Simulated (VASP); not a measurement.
# YTe in VASP: further runs, part 2 of 2

VASP 6.6.1. Earlier steps stand in the parts before.

## Step 3: Single point, PBEsol (strain -0.080 along x and y, -0.040 along z)

INCAR

```
SYSTEM = YTe
  ALGO = Normal
  EDIFF = 1E-6
  ENCUT = 520
  GGA = PS
  ISIF = 2
  ISMEAR = 0
  LASPH = .TRUE.
  LCHARG = .FALSE.
  LREAL = .FALSE.
  LWAVE = .FALSE.
  NBANDS = 16
  NELM = 60
  PREC = Accurate
  SIGMA = 0.15
```

KPOINTS

```
k-points
0
G
  14 14 14
  0 0 0
```

POSCAR

```
YTe
1.0
    0.0000000000      2.8037000000      2.9256000000
    2.8037000000      0.0000000000      2.9256000000
    2.8037000000      2.8037000000      0.0000000000
Y Te
1 1
Direct
    0.0000000000      0.0000000000      0.0000000000
    0.5000000000      0.5000000000      0.5000000000
```

Potentials or basis: VASP PAW PBE potentials, release 64 (Y_sv, Te).

Launch:

```
$ cat potpaw_PBE.64/Y_sv/POTCAR potpaw_PBE.64/Te/POTCAR > POTCAR
$ mpirun -np 1 vasp_std > vasp.out
```

OUTCAR:

```text
SYSTEM = YTe
   EDIFF = 1E-6
   ENCUT = 520
   GGA = PS
   ISIF = 2
   ISMEAR = 0
   LASPH = .TRUE.
   LREAL = .FALSE.
   NELM = 60
   PREC = Accurate

 ion  position               nearest neighbor table
   1  0.000  0.000  0.000-   2 2.80   2 2.80   2 2.80   2 2.80   2 2.93   2 2.93
   2  0.500  0.500  0.500-   1 2.80   1 2.80   1 2.80   1 2.80   1 2.93   1 2.93

  LATTYP: Found a body centered tetragonal cell.
 ALAT       =     3.9650305648
 C/A-ratio  =     1.4757011086

  Lattice vectors:

 A1 = (  -2.8037000000,   0.0000000000,   2.9256000000)
 A2 = (   2.8037000000,   0.0000000000,   2.9256000000)
 A3 = (   0.0000000000,   2.8037000000,  -2.9256000000)

Analysis of symmetry for initial positions (statically):
=====================================================================
 Subroutine PRICEL returns:
 Original cell was already a primitive cell.

 Routine SETGRP: Setting up the symmetry group for a
 body centered tetragonal supercell.

 Subroutine GETGRP returns: Found 16 space group operations
 (whereof 16 operations were pure point group operations)
 out of a pool of 16 trial point group operations.

The static configuration has the point symmetry D_4h.
[... 160 lines left out ...]

 E-fermi :   8.7554     XC(G=0): -10.9708

 val. band max:        8.7538124397   @ k =   0.3571   0.1429   0.0714
 cond. band min:       8.7652237114   @ k =  -0.4286   0.3571   0.1429
 fundamental gap:      0.0114112716
 Fermi energy:         8.7553682021

 k-point     1 :       0.0000    0.0000    0.0000
  band No.  band energies     occupation
      1     -34.2416      2.00000
      2     -14.3637      2.00000
      3     -14.3637      2.00000
      4     -14.3164      2.00000
      5      -5.2505      2.00000
      6       6.8154      2.00000
[... 433 lines left out ...]
      3     -14.3896      2.00000
      4     -14.3669      2.00000
      5      -4.4566      2.00000
      6       3.5583      2.00000
[... 8 lines left out ...]
     15      16.2772      0.00000
     16      16.5573      0.00000

 [... further k-points ...]

------------------------ aborting loop because EDIFF is reached ----------------------------------------

  FORCE on cell =-STRESS in cart. coord.  units (eV):
  Direction    XX          YY          ZZ          XY          YZ          ZX
  --------------------------------------------------------------------------------------
  -------------------------------------------------------------------------------------
  Total        7.6687635      7.6687635      3.4216805      0.0000000     -0.0000000      0.0000000
  in kB      267.1332199    267.1332199    119.1906018      0.0000000     -0.0000000      0.0000000
  external PRESSURE =     217.8190138 kB  Pullay stress =       0.0000000 kB

 VOLUME and BASIS-vectors are now :
 -----------------------------------------------------------------------------
  energy-cutoff  :      520.00
  volume of cell :       45.99
      direct lattice vectors                 reciprocal lattice vectors
     0.000000000  2.803700000  2.925600000    -0.178335771  0.178335771  0.170905113
     2.803700000  0.000000000  2.925600000     0.178335771 -0.178335771  0.170905113
     2.803700000  2.803700000  0.000000000     0.178335771  0.178335771 -0.170905113

 POSITION                                       TOTAL-FORCE (eV/Angst)
 -----------------------------------------------------------------------------------
      0.00000      0.00000      0.00000         0.000000     -0.000000     -0.000000
      2.80370      2.80370      2.92560        -0.000000      0.000000      0.000000
 -----------------------------------------------------------------------------------
    total drift:                               -0.000000      0.000000      0.000000

  FREE ENERGIE OF THE ION-ELECTRON SYSTEM (eV)
  ---------------------------------------------------
  free  energy   TOTEN  =       -12.4656454701 eV

  energy  without entropy=      -12.4543352877  energy(sigma->0) =      -12.45999038
```

stdout:

```text
POSCAR found type information on POSCAR Y Te
 POSCAR found :  2 types and       2 ions
 scaLAPACK will be used
 -----------------------------------------------------------------------------
|                                                                             |
|                                                                             |
|     You enforced a specific xc type in the INCAR file but a different       |
|     I HOPE YOU KNOW WHAT YOU ARE DOING!                                     |
|                                                                             |
 -----------------------------------------------------------------------------

 LDA part: xc-table for (Slater+PW92), standard interpolation
 POSCAR, INCAR and KPOINTS ok, starting setup
 FFT: planning ... GRIDC
 FFT: planning ... GRID_SOFT
 FFT: planning ... GRID
 WAVECAR not read
 entering main loop
```

It took 71 s on 1 thread of Intel Xeon 6975P-C (Granite Rapids), shared host; peak memory 0.34 GiB.

What came out:

```
Free energy            : -12.4656 eV
Pressure               : 21.8 GPa
Band gap on the k mesh : zero (an odd number of electrons rules out a gap without spin polarisation)
```

Caveat: the cell differs from its parent crystal (strain -0.080 along x and y, -0.040 along z); the stress differs along the axes, from 12 to 27 GPa; the PAW data sets were made with another functional, which shifts forces and pressure a little; spin-orbit coupling is left out, which moves the levels of the heavy elements.

## Step 4: Single point, PBEsol (strain +0.000 along x and y, +0.040 along z)

INCAR

```
SYSTEM = YTe
  PREC = Accurate
  ENCUT = 520
  EDIFF = 1E-7
  ISMEAR = 0
  SIGMA = 0.15
  LREAL = .FALSE.
  LASPH = .TRUE.
  NELM = 80
  ALGO = Normal
  ISIF = 2
  LWAVE = .FALSE.
  LCHARG = .FALSE.
  GGA = PS
  NBANDS = 16
```

KPOINTS

```
regular mesh
0
G
  14 14 14
  0 0 0
```

POSCAR

```
YTe
1.0
    0.0000000000      3.0475000000      3.1694000000
    3.0475000000      0.0000000000      3.1694000000
    3.0475000000      3.0475000000      0.0000000000
Y Te
1 1
Direct
    0.0000000000      0.0000000000      0.0000000000
    0.5000000000      0.5000000000      0.5000000000
```

Launch:

```
$ cat potpaw_PBE.64/Y_sv/POTCAR potpaw_PBE.64/Te/POTCAR > POTCAR
$ mpirun -np 1 vasp_std > vasp.out
```

Run time: 1.8 min. Hardware: 1 thread of Intel Xeon 6975P-C (Granite Rapids), shared host; peak memory 0.41 GiB.

The run converged. Its results:

| Property | Result |
| --- | --- |
| Free energy | -13.0487 eV |
| Pressure | -2.6 GPa |
| Band gap on the k mesh | zero (an odd number of electrons rules out a gap without spin polarisation) |

Stress tensor (GPa, compression positive):
```
-0.96  0.00  0.00
 0.00 -0.96  0.00
 0.00  0.00 -5.79
```

Levels at points of the mesh, in eV from the Fermi level:
| k point | band 5 | band 6 | band 7 | band 8 | band 9 | band 10 | band 11 | band 12 | band 13 | band 14 |
| --- | --- | --- | --- | --- | --- | --- | --- | --- | --- | --- |
| (0.00, 0.00, 0.00) | -13.14 | -2.27 | -2.21 | -2.21 | -0.44 | -0.16 | -0.16 | 0.14 | 0.39 | 1.26 |
| (0.50, 0.00, 0.00) | -12.09 | -6.23 | -4.09 | -4.09 | 1.47 | 1.65 | 1.74 | 1.82 | 4.22 | 4.63 |
| (0.50, 0.50, 0.00) | -12.40 | -5.17 | -3.22 | -3.22 | -1.85 | 1.13 | 1.35 | 2.43 | 2.43 | 2.99 |
| (0.50, 0.00, 0.50) | -12.34 | -5.02 | -3.42 | -3.35 | -1.84 | 1.10 | 1.38 | 2.31 | 2.51 | 3.09 |

Caveat: the cell differs from its parent crystal (strain +0.000 along x and y, +0.040 along z); the PAW data sets were made with another functional, which shifts forces and pressure a little; spin-orbit coupling is left out, which moves the levels of the heavy elements.

## Step 5: Summary

| cell | gap on the mesh (eV) | pressure (GPa) |
| --- | --- | --- |
| a = 4.137 Å, angles 60.0°, 2 atoms | none | 10.3 |
| a = 4.052, b = 4.052, c = 3.965 Å, angles 60.7, 60.7, 58.6°, 2 atoms | none | 21.8 |
| a = 4.397, b = 4.397, c = 4.310 Å, angles 60.7, 60.7, 58.7°, 2 atoms | none | -2.6 |

Alike in all rows: task single point; level PBEsol; potentials or basis VASP PAW PBE potentials, release 64 (Y_sv, Te); no spin polarisation; k mesh 14 × 14 × 14; cutoff (eV) 520; smearing gaussian 0.15 eV.

Caveats: the PAW data sets were made with another functional, which shifts forces and pressure a little; spin-orbit coupling is left out, which moves the levels of the heavy elements; the cell stands under pressure (at least some runs); the stress differs along the axes, from 12 to 27 GPa (at least some runs).

Absolute energies hang on the potentials; compare differences alone.

The gap in the log of VASP goes by the Fermi energy; the results here count the filled bands.